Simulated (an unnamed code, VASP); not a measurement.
## Cross-check of BP between VASP and the unnamed code

One calculation is typed for both programs; each brings its own data sets. How far apart do they land? The cell is taken from a series of runs on this material, whose earlier steps may have relaxed, scaled, displaced or heated it; both programs get it as it stands.

Program: the unnamed code. Level of theory: plane waves, with VASP 6.6.1 beside it; LDA. Results are calculated unless marked as measured.

**1. The structure**

It takes space group F-43m (No. 216, cubic). The conventional cell has a = 4.538 Å, b = 4.538 Å, c = 4.538 Å, α = 90.00°, β = 90.00°, γ = 90.00°. Nearest to B lie 4 P at 1.97 Å. Nearest to P lie 4 B at 1.97 Å. Farther neighbours are not listed.

**2. VASP: G0W0 gap, LDA**

Quasiparticle shifts depend on high empty states and on the cores, so they are the hardest test of two PAW sets.

Lines of VASP's logs that name or quote its potential files are left out.

The run reads the wave functions of an earlier VASP run, which isn't shown here.

INCAR reads:

```
SYSTEM = BP
PREC = Accurate
ENCUT = 340
ISMEAR = 0
SIGMA = 0.01
LREAL = Auto
GGA = CA
NBANDS = 458
ALGO = EVGW0
NELMGW = 1
ENCUTGW = 85
NOMEGA = 64
PRECFOCK = Fast
NBANDSGW = 72
LWAVE = .FALSE.
LCHARG = .FALSE.
```

POSCAR reads:

```
BP
1.0
   -4.5380000000      4.5380000000     -4.5380000000
    4.5380000000      4.5380000000      4.5380000000
    4.5380000000     -4.5380000000     -4.5380000000
B P
16 16
Direct
    0.0000000000      0.0000000000      0.0000000000
    0.2500000000      0.5000000000      0.2500000000
    0.5000000000      0.0000000000      0.5000000000
    0.7500000000      0.5000000000      0.7500000000
    0.7500000000      0.2500000000      0.0000000000
    0.0000000000      0.7500000000      0.2500000000
    0.2500000000      0.2500000000      0.5000000000
    0.5000000000      0.7500000000      0.7500000000
    0.5000000000      0.5000000000      0.0000000000
    0.7500000000      0.0000000000      0.2500000000
    0.0000000000      0.5000000000      0.5000000000
    0.2500000000      0.0000000000      0.7500000000
    0.2500000000      0.7500000000      0.0000000000
    0.5000000000      0.2500000000      0.2500000000
    0.7500000000      0.7500000000      0.5000000000
    0.0000000000      0.2500000000      0.7500000000
    0.0000000000      0.2500000000      0.0000000000
    0.2500000000      0.7500000000      0.2500000000
    0.5000000000      0.2500000000      0.5000000000
    0.7500000000      0.7500000000      0.7500000000
    0.7500000000      0.5000000000      0.0000000000
    0.0000000000      0.0000000000      0.2500000000
    0.2500000000      0.5000000000      0.5000000000
    0.5000000000      0.0000000000      0.7500000000
    0.5000000000      0.7500000000      0.0000000000
    0.7500000000      0.2500000000      0.2500000000
    0.0000000000      0.7500000000      0.5000000000
    0.2500000000      0.2500000000      0.7500000000
    0.2500000000      0.0000000000      0.0000000000
    0.5000000000      0.5000000000      0.2500000000
    0.7500000000      0.0000000000      0.5000000000
    0.0000000000      0.5000000000      0.7500000000
```

KPOINTS reads:

```
Automatic mesh
0
Gamma
2 2 2
0 0 0
```

Potentials, in the order of the species: B_GW and P_GW (LDA family, release 64).

On the command line:

```bash
$ export OMP_NUM_THREADS=3
$ mpirun -np 1 vasp_std
```

Numbers of over 12 decimals in the logs are rounded to 6 here.

Log:

```text
[banner, memory and clock lines left out]
running    1 mpi-ranks, on    1 nodes
[...]
Offloading initialized ...    1 GPUs detected
[...]
|                                                                             |
|           W    W    AA    RRRRR   N    N  II  N    N   GGGG   !!!           |
|           W    W   A  A   R    R  NN   N  II  NN   N  G    G  !!!           |
|           W    W  A    A  R    R  N N  N  II  N N  N  G       !!!           |
|           W WW W  AAAAAA  RRRRR   N  N N  II  N  N N  G  GGG   !            |
|           WW  WW  A    A  R   R   N   NN  II  N   NN  G    G                |
|           W    W  A    A  R    R  N    N  II  N    N   GGGG   !!!           |
|                                                                             |
|     The default for ENCUTGWSOFT is different in this version of VASP.       |
|     please manually set ENCUTGWSOFT =85 in the INCAR file.                  |
|                                                                             |

[...]
96.664    0.000  118.925    0.000  154.926    0.000  222.880    0.000
 responsefunction array rank=     682
 LDA part: xc-table for (Slater(with rela. corr.)+CA(PZ))
 , standard interpolation

 allocating  64 responsefunctions rank=   682
 shmem allocating  64 responsefunctions rank=   682
 response function shared by NCSHMEM nodes    1
 Doing            64  frequencies on each core in blocks of            64
NQ=   1    0.0000    0.0000    0.0000,
|.........|.........|.........|.........|.........|.........|.........|.........
 performed        601000 updates of chi_q(r,r)
 total number of BLAS operations       2191.78 Gflops
NQ=   2    0.5000    0.0000    0.0000,
|.........|.........|.........|.........|.........|.........|.........|.........
 performed       1400000 updates of chi_q(r,r)
 total number of BLAS operations       5130.70 Gflops
NQ=   3    0.5000    0.5000    0.5000,
|.........|.........|.........|.........|.........|.........|.........|.........
 performed       2001000 updates of chi_q(r,r)
 total number of BLAS operations       7368.18 Gflops
 resolving degeneracies of screened two electron integrals

 calculate QP shifts <psi_nk| G(iteration)W_0 |psi_nk>: iteration 1
 entering main loop
[key lines of the parts left out:]
E-fermi :   7.7017
```

Hardware: 1 × NVIDIA H100 80GB HBM3 (shared with other runs) with 1 MPI rank × 3 threads of AMD EPYC 7R13 (Zen 3), shared host.

From OUTCAR (step 2):

```text
 QP shifts <psi_nk| G(iteration)W_0 |psi_nk>: iteration 1
 for sc-GW calculations column KS-energies equals QP-energies in previous step
 and V_xc(KS)=  KS-energies - (<T + V_ion + V_H > + <T+V_H+V_ion>^1  + <V_x>^1)
 k-point   1 :       0.0000    0.0000    0.0000
  band No.  KS-energies  QP-energies   sigma(KS)   V_xc(KS)     V^pw_x(r,r')   Z            occupation Imag(sigma)
    ...
     61       5.1275       5.1456     -13.0733     -13.0967     -15.3685       0.7773       2.0000       0.0563
     62       7.0535       7.2329     -13.2455     -13.4731     -14.9479       0.7884       2.0000       0.0430
     63       7.0535       7.2329     -13.2455     -13.4731     -14.9479       0.7884       2.0000       0.0430
     64       7.0535       7.2329     -13.2455     -13.4731     -14.9479       0.7884       2.0000       0.0430
     65       8.3499       9.0322     -10.1782     -11.0347      -6.4435       0.7967       0.0000      -0.0578
     66       8.3499       9.0322     -10.1782     -11.0347      -6.4435       0.7967       0.0000      -0.0578
     67       8.3499       9.0322     -10.1782     -11.0347      -6.4435       0.7967       0.0000      -0.0578
     68       8.5995       9.3583      -9.9927     -10.9377      -6.2315       0.8029       0.0000      -0.0564
    ...

[... 3 further parts left out ...]
[key lines of the parts left out:]
E-fermi :   7.7017
```

**3. The unnamed code: G0W0 gap, LDA**

The unnamed code runs on its PAW soft_1 files.

The same cell, functional (in two slightly different forms) and mesh now go to the unnamed code, which takes its cutoff from its data sets.

input.yaml reads:

```yaml
crystal:
  lattice:
    - [-4.538, 4.538, -4.538]
    - [4.538, 4.538, 4.538]
    - [4.538, -4.538, -4.538]
  atoms:
    - { symbol: B, position: [0.0, 0.0, 0.0] }
    - { symbol: B, position: [0.25, 0.5, 0.25] }
    - { symbol: B, position: [0.5, 0.0, 0.5] }
    - { symbol: B, position: [0.75, 0.5, 0.75] }
    - { symbol: B, position: [0.75, 0.25, 0.0] }
    - { symbol: B, position: [0.0, 0.75, 0.25] }
    - { symbol: B, position: [0.25, 0.25, 0.5] }
    - { symbol: B, position: [0.5, 0.75, 0.75] }
    - { symbol: B, position: [0.5, 0.5, 0.0] }
    - { symbol: B, position: [0.75, 0.0, 0.25] }
    - { symbol: B, position: [0.0, 0.5, 0.5] }
    - { symbol: B, position: [0.25, 0.0, 0.75] }
    - { symbol: B, position: [0.25, 0.75, 0.0] }
    - { symbol: B, position: [0.5, 0.25, 0.25] }
    - { symbol: B, position: [0.75, 0.75, 0.5] }
    - { symbol: B, position: [0.0, 0.25, 0.75] }
    - { symbol: P, position: [0.0, 0.25, 0.0] }
    - { symbol: P, position: [0.25, 0.75, 0.25] }
    - { symbol: P, position: [0.5, 0.25, 0.5] }
    - { symbol: P, position: [0.75, 0.75, 0.75] }
    - { symbol: P, position: [0.75, 0.5, 0.0] }
    - { symbol: P, position: [0.0, 0.0, 0.25] }
    - { symbol: P, position: [0.25, 0.5, 0.5] }
    - { symbol: P, position: [0.5, 0.0, 0.75] }
    - { symbol: P, position: [0.5, 0.75, 0.0] }
    - { symbol: P, position: [0.75, 0.25, 0.25] }
    - { symbol: P, position: [0.0, 0.75, 0.5] }
    - { symbol: P, position: [0.25, 0.25, 0.75] }
    - { symbol: P, position: [0.25, 0.0, 0.0] }
    - { symbol: P, position: [0.5, 0.5, 0.25] }
    - { symbol: P, position: [0.75, 0.0, 0.5] }
    - { symbol: P, position: [0.0, 0.5, 0.75] }
kpoints:
  mp_grid: { grid: [2, 2, 2] }
hamiltonian:
  xc: lda
  pseudopotentials: { kind: paw, paw: { folder: soft_1 }, xc_functional: pbe }
scf:
  occupations: { method: fixed }
gw:
  n_empty_bands: 394
  ecut_chi: 85.0
  qp_bands: [v5, c5]
  screening: { model: contour_deformation }
```

On the command line:

```bash
$ dft run input.yaml --threads 4 --pin off --max-ram 17510MiB --backend cpu --events-out ev --progress --plain --runs-dir out
```

Log:

```text
Engine: dft, aarch64-unknown-linux-gnu
Pseudopotentials: kind: paw
Pseudopotential: B, paw, valence charge 3, recommended cutoff 420 eV (normal), soft_1/B.paw
Pseudopotential: P, paw, valence charge 5, recommended cutoff 420 eV (normal), soft_1/P.paw
Functional definition: SPW92
  exchange = slater_x
  correlation = pw_c
Crystal: 32 atoms, lattice volume = 373.812 Å³
Basis set: ecut = 420 eV, 7395 PW (Γ)
Bands: 96, of which v1, the nominal top of the filled ones, is band 64 counted from 1 (63 counted from 0)
Symmetry: 384 space group operations
Space group: F-43m (ITA 216), of the structure as read, at distance tolerance 7.2e-5 Å
k-points: 3 of 8
Non-local potential: B, projectors of the file, l = 0: 2, l = 1: 2, l = 2: 1
Non-local potential: P, projectors of the file, l = 0: 2, l = 1: 2, l = 2: 1
PAW form: soft (Blöchl's): semilocal exchange-correlation on the pseudo side does not see the compensation charge
PAW frozen core: B, regenerated for the run's functional, and the local potential with it (the file was generated under x = pbe(κ = 0.804, μ = 0.219515), c = pbe(β = 0.066725))
PAW frozen core: P, regenerated for the run's functional, and the local potential with it (the file was generated under x = pbe(κ = 0.804, μ = 0.219515), c = pbe(β = 0.066725))
PAW one-centre angular grid: B, 110 points (default); XC on 64 Gauss nodes
PAW one-centre angular grid: P, 110 points (default); XC on 64 Gauss nodes
Initial density: superposition of atomic densities (chi_scale 0.1, normalization cell, long waves kept (reshape's long-wave potential 0.00 eV rms))
Initial wavefunctions: pseudopotential atomic-orbital guess
Functional: x = slater, c = lda
SCF iter   1: F=—  HF=-14038.403388 eV  |F-HF|=—  |Δ(HF+E_count)|=         —  Δρ=9.16e-2  dr2=3.54e1  ethr=3.10e-3  ⟨swp⟩=5.3  Hψ=1093  notcnv=0  defer=82
preconditioner: auto → Resta (q_TF=auto, 2.282 Å⁻¹)  ε∞=4.9  [insulator: Δε(μ)=2.185 eV  Ē_g=11.004 eV  n_scr=78 (ndim 8)  ℏωp=21.7 eV  f_vac=0.000  ε∞_Penn≈4.9]
SCF iter   2: F=—  HF=-14028.330488 eV  |F-HF|=—  |Δ(HF+E_count)|=    1.01e1  Δρ=4.08e-2  dr2=6.27e0  ethr=3.10e-3  ⟨swp⟩=2.7  Hψ=551  notcnv=0  defer=85
SCF iter   3: F=—  HF=-14026.014036 eV  |F-HF|=—  |Δ(HF+E_count)|=    2.32e0  Δρ=8.54e-3  dr2=3.04e-1  ethr=3.10e-3  ⟨swp⟩=2.0  Hψ=384  notcnv=0  defer=82
SCF iter   4: F=—  HF=-14025.926482 eV  |F-HF|=—  |Δ(HF+E_count)|=   8.76e-2  Δρ=1.55e-3  dr2=5.65e-3  ethr=2.38e-4  ⟨swp⟩=3.0  Hψ=391  notcnv=0  defer=85
SCF iter   5: F=—  HF=-14025.928142 eV  |F-HF|=—  |Δ(HF+E_count)|=   1.66e-3  Δρ=9.39e-5  dr2=3.02e-5  ethr=4.41e-6  ⟨swp⟩=2.7  Hψ=388  notcnv=0  defer=85
SCF iter   6: F=—  HF=-14025.928147 eV  |F-HF|=—  |Δ(HF+E_count)|=   4.99e-6  Δρ=1.57e-5  dr2=5.84e-7  ethr=2.36e-8  ⟨swp⟩=2.0  Hψ=464  notcnv=0  defer=85
SCF iter   7: F=-14025.928147 eV  HF=-14025.928147 eV  |F-HF|=3.01e-9  |Δ(HF+E_count)|=   2.13e-7  Δρ=1.67e-6  dr2=1.16e-8  ethr=7.81e-11  ⟨swp⟩=19.7  Hψ=2101  notcnv=0
SCF 1 converged in 7 iterations: F = -14025.928147 eV  dr2 = 1.16e-8
  greatest PAW one-centre occupation: 0.761 electrons in one spin orbital (limit 2), on the P atom at site 31 (counted from 0), in its partial waves of l = 0
NSCF: frozen V_eff on 3 k-points
G₀W₀ screening: q 1/3
[... further progress lines ...]
NSCF: frozen V_eff on 1 k-points
SCF converged after 7 iterations
Free energy (F): -14025.928147 eV
Harris-Foulkes:  -14025.928147 eV  (|F-HF|=3.01e-9)
Internal energy: -14025.928147 eV  (E = F + TS)
E sigma→0 (E₀):  -14025.928147 eV
Fermi energy:    9.036625 eV
--- Per-component energies (eV) ---
  E_band       = 329.495642
  E_kinetic    = 1933.239004
  E_local      = -1015.562818  (includes V_loc(G=0)·N_el)
  E_nonlocal   = 665.903196
  E_hartree    = 273.318769
  E_xc         = -1696.209594
  E_vxc        = -1620.976485  (∫ρ·V_xc dr)
  E_paw        = -9621.363518  (= ΣΔE_a)
  E_vpaw       = -179.743859  (= ΣTr[D̂ρ^β])
  E_aug_tail   = 0.000129  (compensation charges beyond the density's cutoff)
  E_ewald      = -4567.864287
  E_core_change = 2.610974  (= ΣΔE_core)
  E_smearing   = -0.000000  (= −TS)
  E_closure    = 0.000000  (closes the sum)
  Σ components = -14025.928147   (vs F -14025.928147, Δ=0.00e0)
--- Band table (eV) ---
  k-point 0: bands = [... 60 lower, 7.1098, 9.0366, 9.0366, 9.0366, 10.3366, 10.3366, 10.3366, 10.5813, ... 28 higher]
  k-point 1: bands = [... 60 lower, 6.7516, 6.7516, 8.6007, 8.6007, 11.1145, 11.1145, 11.9137, 11.9137, ... 28 higher]
  k-point 2: bands = [... 60 lower, 7.2883, 7.2883, 7.2883, 7.2883, 10.7961, 10.7961, 10.7961, 10.7961, ... 28 higher]
--- G₀W₀: contour deformation, 6 samples at zero and on the imaginary axis and 1 off it, 8 q-points, 394 empty bands' worth ---
  eigenvalues of the whole cell's RPA ε∞ on this k-mesh (on a slab, of 1 + 4πα/V) = 9.4734, 9.4734, 9.4734; static W/v taken at q = 0 is 0.105559
  bands read: the sum over 458 bands ends inside a degenerate multiplet in 1 slot, whose members it reads at an even weight; the widest, k=1: bands 457 to 460 (counted from 1) at 2/4 each
    ik  band        ε_KS         Σx   Σc(E_QP)       V_xc       Z   E_QP_lin       E_QP  E_QP is
     0    60      7.1098   -16.8966     2.2663   -14.6272  0.7792     7.1068     7.1068  root
     0    61      7.1098   -16.8966     2.2663   -14.6272  0.7792     7.1068     7.1068  root
     0    62      9.0366   -16.4709     1.6247   -15.0000  0.7899     9.1902     9.1904  root
     0    63      9.0366   -16.4709     1.6247   -15.0000  0.7899     9.1902     9.1904  root
     0    64      9.0366   -16.4709     1.6247   -15.0000  0.7899     9.1902     9.1904  root
     0    65     10.3366    -7.2943    -3.9204   -11.8854  0.8020    11.0107    11.0073  root
     0    66     10.3366    -7.2943    -3.9204   -11.8854  0.8020    11.0107    11.0073  root
     0    67     10.3366    -7.2943    -3.9204   -11.8854  0.8020    11.0107    11.0073  root
     0    68     10.5813    -7.2215    -3.9686   -11.9461  0.8076    11.3415    11.3373  root
     0    69     10.5813    -7.2215    -3.9686   -11.9461  0.8076    11.3415    11.3373  root
     1    60      6.7488   -17.0121     2.3364   -14.6437  0.7760     6.7167     6.7167  root
     1    61      6.7516   -16.2658     2.1408   -14.1235  0.7785     6.7501     6.7501  root
     1    62      6.7516   -16.2658     2.1408   -14.1235  0.7785     6.7501     6.7501  root
     1    63      8.6007   -16.7019     1.7851   -15.0342  0.7876     8.7179     8.7180  root
     1    64      8.6007   -16.7019     1.7851   -15.0342  0.7876     8.7179     8.7180  root
     1    65     11.1145    -7.2021    -4.0878   -12.0457  0.8023    11.8749    11.8703  root
     1    66     11.1145    -7.2021    -4.0878   -12.0457  0.8023    11.8749    11.8703  root
     1    67     11.9137    -7.6694    -4.2130   -12.7212  0.7948    12.7587    12.7524  root
     1    68     11.9137    -7.6694    -4.2130   -12.7212  0.7948    12.7587    12.7524  root
     1    69     11.9137    -7.6694    -4.2130   -12.7212  0.7948    12.7587    12.7524  root
     2    60      7.2883   -17.0083     2.2437   -14.7737  0.7802     7.2975     7.2975  root
     2    61      7.2883   -17.0083     2.2437   -14.7737  0.7802     7.2975     7.2975  root
     2    62      7.2883   -17.0083     2.2437   -14.7737  0.7802     7.2975     7.2975  root
     2    63      7.2883   -17.0083     2.2437   -14.7737  0.7802     7.2975     7.2975  root
     2    64      7.2883   -17.0083     2.2437   -14.7737  0.7802     7.2975     7.2975  root
     2    65     10.7961    -8.0165    -3.8888   -12.7122  0.7994    11.6080    11.6030  root
     2    66     10.7961    -8.0165    -3.8888   -12.7122  0.7994    11.6080    11.6030  root
     2    67     10.7961    -8.0165    -3.8888   -12.7122  0.7994    11.6080    11.6030  root
     2    68     10.7961    -8.0165    -3.8888   -12.7122  0.7994    11.6080    11.6030  root
     2    69     10.7961    -8.0165    -3.8888   -12.7122  0.7994    11.6080    11.6030  root
```

It took 84 s on 4 threads of Arm Neoverse V1, shared host; peak memory 2.5 GiB.

The column dr2 measures how far the density is from self-consistency, as an energy; F and HF (Harris–Foulkes) agree once it is small.

**4. Differences**

Known differences besides the potentials themselves: the two LDA forms differ slightly; fixed occupations in the unnamed code, narrow Gaussian smearing in VASP; the cutoff is 420 eV in the unnamed code and 340 eV in VASP (PREC = Accurate, projectors in real space); VASP's log shows a relativistic correction to its local exchange, the unnamed code's none; the unnamed code integrates over frequency by contour deformation, VASP on a grid of NOMEGA points; the unnamed code's G0W0 levels solve the quasiparticle equation, VASP's are linearised. Total energies have different zeros and are not compared.

Compared:

```
                   quantity  unnamed  VASP  difference
  G0W0 gap on the mesh (eV)    1.82  1.80       +0.02
Kohn-Sham gap under it (eV)    1.30  1.30        0.00
```

**5. What came out**

- difference in G0W0 gap on the mesh (G0W0 gap, LDA): 0.018 eV

**Reading.** The difference in G0W0 gap on the mesh is 0.018 eV (G0W0 gap, LDA). Such differences can come from data sets, numerical settings and the points named under the comparisons, not from the functional's error against experiment.

[Lines on the potential files, build, host, timing and source positions are cut from VASP's logs without a mark.]

[Logs are printed without paths, hosts, clocks, repeated set-up lines and the standing remarks that a program may print on its own settings, such as how far it seeks lower states.]

[Hosts, paths, dates, database ids (printed as entryN), source tags and the programs' standing remarks are cut or masked in the printed files.]

[VASP runs that did not converge can be left out without a line of their own.]
